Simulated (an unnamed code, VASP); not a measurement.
**Cross-check of BaTiO3 between VASP and the unnamed code**

Aim: how closely do two programs agree when they are given the same cell, functional and k mesh? The cell is taken from a series of runs on this material, whose earlier steps may have relaxed, scaled, displaced or heated it; both programs get it as it stands.

Program: the unnamed code. Level of theory: plane waves, with VASP 6.6.1 beside it; HF with an exact-exchange share of 1. Results are calculated unless marked as measured.

## 1. The structure

Symmetry: Pm-3m, No. 221, cubic system. Conventional cell: a = 4.006 Å, b = 4.006 Å, c = 4.006 Å, α = 90.00°, β = 90.00°, γ = 90.00°. Nearest to Ba lie 12 O at 2.83 Å. Nearest to Ti lie 6 O at 2.00 Å. O has 2 Ti at 2.00 Å and 4 Ba at 2.83 Å nearest. Farther neighbours and most contacts between anions are not listed.

## 2. The unnamed code: single point, HF with an exact-exchange share of 1

The unnamed code runs on its default PAW (the set named soft_2) files.

A single point takes one fixed geometry, so differences don't come from the geometry; what else differs is listed under the comparison.

input.yaml

```yaml
crystal:
  lattice:
    - [4.006, 0.0, 0.0]
    - [0.0, 4.006, 0.0]
    - [0.0, 0.0, 4.006]
  atoms:
    - { symbol: Ba, position: [0.5, 0.5, 0.5] }
    - { symbol: Ti, position: [0.0, 0.0, 0.0] }
    - { symbol: O, position: [0.5, 0.0, 0.0] }
    - { symbol: O, position: [0.0, 0.5, 0.0] }
    - { symbol: O, position: [0.0, 0.0, 0.5] }
kpoints:
  mp_grid: { grid: [4, 4, 4] }
  band_path:
    path: [[0.0, 0.0, 0.0], [0.0, 0.5, 0.0], [0.5, 0.5, 0.0], [0.5, 0.5, 0.5]]
    npoints: 1
hamiltonian:
  xc: hf
scf:
  occupations: { method: fixed }
  n_extra_bands: 5
output:
  eigenvalues: true
  write_density: true
  write_potential: true
  elf: true
  volumetric_format: npy
```

Launch:

```
dft run input.yaml --threads 3 --pin off --max-ram 92160MiB --backend cuda --events-out ev --progress --plain --runs-dir out --devices 1 --max-vram 13GiB
```

Numbers of over 12 decimals in the logs are rounded to 6 here.

Output:

```text
scf.n_extra_bands = 5 over 20 filled bands (N_el = 40.0): the run solves 25 bands
GPUs: using 1 of 1 available (devices: 1).
Engine: dft, x86_64-unknown-linux-gnu
Pseudopotentials: kind: paw
Pseudopotential: Ba, paw, valence charge 10, recommended cutoff 420 eV (normal), Ba.paw
Pseudopotential: Ti, paw, valence charge 12, recommended cutoff 420 eV (normal), Ti.paw
Pseudopotential: O, paw, valence charge 6, recommended cutoff 420 eV (normal), O.paw
Functional definition: HF
  exchange = exact_x
  correlation = 0
davidson cushion auto → on  (no smearing: the cushion is to keep the highest requested band from converging to the state above it; pin scf.eigensolver.cushion to override)
device memory: the entry about to start is reckoned to put 0.6 GiB on a device that reports 43.6 GiB free (of which the cap on the GPU budget leaves the run 13.0 GiB)
GPU FFT provider: cuFFT
GPU libraries: cuBLAS 13.8.2, cuFFT 12.4.0, cuSOLVER 12.3.4
Crystal: 5 atoms, lattice volume = 64.288 Å³
Basis set: ecut = 420 eV, 1237 PW (Γ)
Bands: 25, of which v1, the nominal top of the filled ones, is band 20 counted from 1 (19 counted from 0)
Symmetry: 48 space group operations
Space group: Pm-3m (ITA 221), of the structure as read, at distance tolerance 4.0e-5 Å
k-points: 10 of 64
Non-local potential: Ba, projectors of the file, l = 0: 3, l = 1: 2, l = 2: 2, l = 3: 2
Non-local potential: Ti, projectors of the file, l = 0: 3, l = 1: 2, l = 2: 3, l = 3: 1
Non-local potential: O, projectors of the file, l = 0: 2, l = 1: 2, l = 2: 1
PAW form: soft (Blöchl's): semilocal exchange-correlation on the pseudo side does not see the compensation charge
PAW frozen core: Ba, regenerated for the run's functional, and the local potential with it (the file was generated under x = pbe(κ = 0.804, μ = 0.219515), c = pbe(β = 0.066725))
PAW frozen core: Ti, regenerated for the run's functional, and the local potential with it (the file was generated under x = pbe(κ = 0.804, μ = 0.219515), c = pbe(β = 0.066725))
PAW frozen core: O, regenerated for the run's functional, and the local potential with it (the file was generated under x = pbe(κ = 0.804, μ = 0.219515), c = pbe(β = 0.066725))
PAW one-centre angular grid: Ba, 194 points (default); XC on 64 Gauss nodes
PAW one-centre angular grid: Ti, 590 points (default); XC on 64 Gauss nodes
PAW one-centre angular grid: O, 110 points (default); XC on 64 Gauss nodes
Initial density: superposition of atomic densities (neutral atoms: chi_scale 0, normalization atom), corrected by the library's trained network
Initial wavefunctions: pseudopotential atomic-orbital guess
GPU buffer pool allocated for 19683 grid points (all kernels)
GPU transforms: local potential and band sums: pruned to the plane-wave sphere, on 27×27×27
Functional: x = pbe(κ = 0.804, μ = 0.219515), c = none, warm-up for x = 0 pbe(κ = 0.804, μ = 0.219515) + 1 exact, c = none
SCF iter   1: F=—  HF=-10027.463906 eV  |F-HF|=—  |Δ(HF+E_count)|=         —  Δρ=1.77e-2  dr2=1.88e-1  ethr=1.77e-3  ⟨swp⟩=6.8  Hψ=1216  notcnv=0
preconditioner: auto → none  [insulator: Δε(μ)=2.114 eV  Ē_g=11.914 eV  n_scr=18 (ndim 8)  ℏωp=26.2 eV  f_vac=0.000]
SCF iter   2: F=—  HF=-10027.516547 eV  |F-HF|=—  |Δ(HF+E_count)|=   5.26e-2  Δρ=2.66e-2  dr2=4.97e-1  ethr=4.70e-4  ⟨swp⟩=4.6  Hψ=791  notcnv=0  recentre
iter 3 solved again at ethr=1.32e-5 eV; its pass at ethr=4.70e-4 eV (dr2=5.28e-3 eV) is discarded
SCF iter   3: F=—  HF=-10027.436119 eV  |F-HF|=—  |Δ(HF+E_count)|=   8.04e-2  Δρ=3.02e-3  dr2=5.76e-3  ethr=1.32e-5  ⟨swp⟩=4.9  Hψ=1371  notcnv=0  defer=2
SCF iter   4: F=-10027.436349 eV  HF=-10027.435898 eV  |F-HF|=4.51e-4  |Δ(HF+E_count)|=   2.21e-4  Δρ=9.83e-4  dr2=2.99e-4  ethr=1.32e-5  ⟨swp⟩=3.0  Hψ=569  notcnv=0
SCF 1 stopped early in 4 iterations: F = -10027.436349 eV  dr2 = 2.99e-4
  greatest PAW one-centre occupation: 0.999 electrons in one spin orbital (limit 2), on the Ti atom at site 1 (counted from 0), in its partial waves of l = 0
device memory: the entry about to start is reckoned to put 1.2 GiB on a device that reports 44.0 GiB free (of which the cap on the GPU budget leaves the run 13.0 GiB)
GPU FFT provider: cuFFT
GPU libraries: cuBLAS 13.8.2, cuFFT 12.4.0, cuSOLVER 12.3.4
Initial density: handed on by an earlier stage of this run
Initial wavefunctions: those handed on with the density
GPU buffer pool allocated for 19683 grid points (all kernels)
GPU transforms: local potential and band sums: pruned to the plane-wave sphere, on 27×27×27
Functional: x = 0 pbe(κ = 0.804, μ = 0.219515) + 1 exact, c = none
Exchange kernel: α = 1.0000, full range, Wigner–Seitz truncation, v(0) = 8800.0420 eV·Å³, q-mesh 4×4×4, nearest image of the exchange supercell L = 16.02 Å, pair-density grid 24×24×24, without the augmentation charges, whose exchange is taken in its separable form by FFT convolution over the k-point mesh (sized by the pseudopotential files, 27×27×27 at the most), smooth part of the exact exchange by density-matrix convolution in up to 2.37 GiB of GPU memory as planned if the GPU has room (build and FFT work areas not counted)
Frozen-core exchange: fock
SCF iter   1: F=—  HF=-10043.754860 eV  |F-HF|=—  |Δ(HF+E_count)|=         —  Δρ=5.22e-2  dr2=2.56e0  ethr=7.47e-6  ⟨swp⟩=8.3  Hψ=1461  notcnv=0
[...]
Frozen-core exchange: fock
[...]
preconditioner: auto → none  [insulator: Δε(μ)=11.977 eV  Ē_g=22.983 eV  n_scr=18 (ndim 8)  ℏωp=25.4 eV  f_vac=0.001]
[...]
SCF iter   5: F=—  HF=-10043.836038 eV  |F-HF|=—  |Δ(HF+E_count)|=   1.80e-6  Δρ=1.31e-4  dr2=7.37e-6  ethr=1.74e-8  ⟨swp⟩=4.3  Hψ=793  notcnv=0  defer=1
iter 6 solved again at ethr=9.55e-10 eV; its pass at ethr=1.57e-8 eV (dr2=3.82e-7 eV) is discarded
SCF iter   6: F=-10043.836036 eV  HF=-10043.836036 eV  |F-HF|=3.93e-7  |Δ(HF+E_count)|=   2.11e-6  Δρ=3.16e-5  dr2=5.07e-7  ethr=9.55e-10  ⟨swp⟩=3.8  Hψ=1296  notcnv=0
SCF 3 stopped early in 6 iterations: F = -10043.836036 eV  dr2 = 5.07e-7
hybrid outer 2: dexx = +2.388e-3 eV, tail = 1.38e-4 eV, Δε = 5.83e-2 eV (about 5.51e-3 eV left of the loop's levels)
GPU FFT provider: cuFFT
GPU libraries: cuBLAS 13.8.2, cuFFT 12.4.0, cuSOLVER 12.3.4
GPU buffer pool allocated for 19683 grid points (all kernels)
GPU transforms: local potential and band sums: pruned to the plane-wave sphere, on 27×27×27
Exchange kernel: α = 1.0000, full range, Wigner–Seitz truncation, v(0) = 8800.0420 eV·Å³, q-mesh 4×4×4, nearest image of the exchange supercell L = 16.02 Å, pair-density grid 24×24×24, without the augmentation charges, whose exchange is taken in its separable form by FFT convolution over the k-point mesh (sized by the pseudopotential files, 27×27×27 at the most), smooth part of the exact exchange by density-matrix convolution in up to 2.37 GiB of GPU memory as planned if the GPU has room (build and FFT work areas not counted)
Frozen-core exchange: fock
SCF iter   1: F=—  HF=-10043.835605 eV  |F-HF|=—  |Δ(HF+E_count)|=         —  Δρ=1.38e-4  dr2=7.62e-6  ethr=1.72e-6  ⟨swp⟩=3.3  Hψ=607  notcnv=0
preconditioner: auto → none  [insulator: Δε(μ)=11.940 eV  Ē_g=22.962 eV  n_scr=18 (ndim 8)  ℏωp=25.4 eV  f_vac=0.001]
SCF iter   2: F=—  HF=-10043.835628 eV  |F-HF|=—  |Δ(HF+E_count)|=   2.28e-5  Δρ=1.11e-4  dr2=3.09e-6  ethr=9.53e-9  ⟨swp⟩=4.8  Hψ=982  notcnv=0  defer=1
SCF iter   3: F=—  HF=-10043.835631 eV  |F-HF|=—  |Δ(HF+E_count)|=   3.29e-6  Δρ=4.22e-5  dr2=8.52e-7  ethr=5.41e-9  ⟨swp⟩=4.7  Hψ=947  notcnv=0
iter 4 solved again at ethr=1.17e-10 eV; its pass at ethr=1.69e-9 eV (dr2=4.68e-8 eV) is discarded
SCF iter   4: F=-10043.835631 eV  HF=-10043.835631 eV  |F-HF|=4.73e-8  |Δ(HF+E_count)|=   2.52e-7  Δρ=1.12e-5  dr2=8.05e-8  ethr=1.17e-10  ⟨swp⟩=3.0  Hψ=1356  notcnv=0
SCF 4 converged in 4 iterations: F = -10043.835631 eV  dr2 = 8.05e-8
hybrid outer 3: dexx = +3.627e-5 eV, tail = 1.76e-6 eV, Δε = 8.36e-3 eV (about 1.01e-3 eV left of the loop's levels)
GPU FFT provider: cuFFT
GPU libraries: cuBLAS 13.8.2, cuFFT 12.4.0, cuSOLVER 12.3.4
GPU buffer pool allocated for 19683 grid points (all kernels)
GPU transforms: local potential and band sums: pruned to the plane-wave sphere, on 27×27×27
Exchange kernel: α = 1.0000, full range, Wigner–Seitz truncation, v(0) = 8800.0420 eV·Å³, q-mesh 4×4×4, nearest image of the exchange supercell L = 16.02 Å, pair-density grid 24×24×24, without the augmentation charges, whose exchange is taken in its separable form by FFT convolution over the k-point mesh (sized by the pseudopotential files, 27×27×27 at the most), smooth part of the exact exchange by density-matrix convolution in up to 2.37 GiB of GPU memory as planned if the GPU has room (build and FFT work areas not counted)
Frozen-core exchange: fock
SCF iter   1: F=—  HF=-10043.835625 eV  |F-HF|=—  |Δ(HF+E_count)|=         —  Δρ=1.08e-5  dr2=1.21e-7  ethr=2.21e-8  ⟨swp⟩=3.5  Hψ=600  notcnv=0
preconditioner: auto → none  [insulator: Δε(μ)=11.942 eV  Ē_g=22.962 eV  n_scr=18 (ndim 8)  ℏωp=25.4 eV  f_vac=0.001]
SCF iter   2: F=-10043.835626 eV  HF=-10043.835626 eV  |F-HF|=9.81e-9  |Δ(HF+E_count)|=   2.18e-7  Δρ=6.70e-6  dr2=2.26e-8  ethr=2.03e-10  ⟨swp⟩=4.6  Hψ=934  notcnv=0  defer=1
SCF 5 converged in 2 iterations: F = -10043.835626 eV  dr2 = 2.26e-8
hybrid outer 4: dexx = +2.220e-7 eV, tail = 6.64e-8 eV, Δε = 8.53e-4 eV (about 2.03e-4 eV left of the loop's levels)
the search or the solves at the SCF's close seem to have found levels that the self-consistency loop had missed (the run counts 1). By its estimate they hold under 1e-12 electrons; where the run keeps them, the occupations were computed again with them
device memory: the entry about to start is reckoned to put 0.4 GiB on a device that reports 43.3 GiB free (of which the cap on the GPU budget leaves the run 13.0 GiB)
NSCF: frozen V_eff on 4 k-points
hybrid SCF converged: 4 outer / 19 inner (+4 warm-up), last move |dexx| = 2.22e-7 eV, tail = 6.64e-8 eV
Stability not checked: this state was not tested for a lower state beside it, because the functional holds exact exchange (a hybrid, or Hartree-Fock), whose exchange loop this test does not read (fock_operator; see scf.lower_state_search)
Free energy (F): -10043.835626 eV
Frozen-core exchange: fock
Harris-Foulkes:  -10043.835626 eV  (|F-HF|=9.81e-9)
Internal energy: -10043.835626 eV  (E = F + TS)
E sigma→0 (E₀):  -10043.835626 eV
Fermi energy:    5.587881 eV
--- Per-component energies (eV) ---
  E_band       = -481.286042
  E_kinetic    = 978.435520
  E_local      = -2053.019896  (includes V_loc(G=0)·N_el)
  E_nonlocal   = 175.903375
  E_hartree    = 795.179758
  E_xc         = 0.000000
  E_vxc        = 0.000000  (∫ρ·V_xc dr)
  E_exx        = -539.212240  (= α·E_x^exact, valence–valence)
  E_paw        = -6581.384776  (= ΣΔE_a)
  E_vpaw       = -94.548414  (= ΣTr[D̂ρ^β])
  E_aug_tail   = 0.007269  (compensation charges beyond the density's cutoff)
  E_ewald      = -2818.406203
  E_core_change = -1.338432  (= ΣΔE_core)
  E_smearing   = -0.000000  (= −TS)
  E_closure    = -0.000000  (closes the sum)
  Σ components = -10043.835626   (vs F -10043.835626, Δ=0.00e0)
--- Band table (eV; the first three rows and the last of 10) ---
  k-point 0: bands = [... 16 lower, 4.1263, 5.5879, 5.5879, 5.5879, 17.5300, 17.5300, 17.5300, 19.5376, ... 1 higher]
  k-point 1: bands = [... 16 lower, 3.7517, 4.2001, 5.1751, 5.1751, 17.6455, 18.6804, 18.6804, 19.5504, ... 1 higher]
  k-point 2: bands = [... 16 lower, 3.5864, 3.5864, 4.7680, 4.7680, 17.7691, 19.5594, 19.8390, 19.8390, ... 1 higher]
  k-point 9: bands = [... 16 lower, 3.0732, 5.5573, 5.5573, 5.5573, 20.9603, 20.9603, 20.9603, 22.6406, ... 1 higher]
```

Wall time 15 s (1 × NVIDIA H100 80GB HBM3 (shared by up to 6 runs) with 3 threads of AMD EPYC 7R13 (Zen 3), shared host); peak memory 1.2 GiB.

Reading the cycles: dr2 is the Hartree energy of the density residual (eV), the measure of convergence; HF is the Harris–Foulkes estimate of the energy, which meets the free energy F at convergence.

[end of part 1 of 2]

[Lines on the potential files, build, host, timing and source positions are cut from VASP's logs without a mark.]

[Logs are printed without paths, hosts, clocks, repeated set-up lines and the standing remarks that a program may print on its own settings, such as how far it seeks lower states.]

[Hosts, paths, dates, database ids (printed as entryN), source tags and the programs' standing remarks are cut or masked in the printed files.]

[VASP runs that did not converge can be left out without a line of their own.]
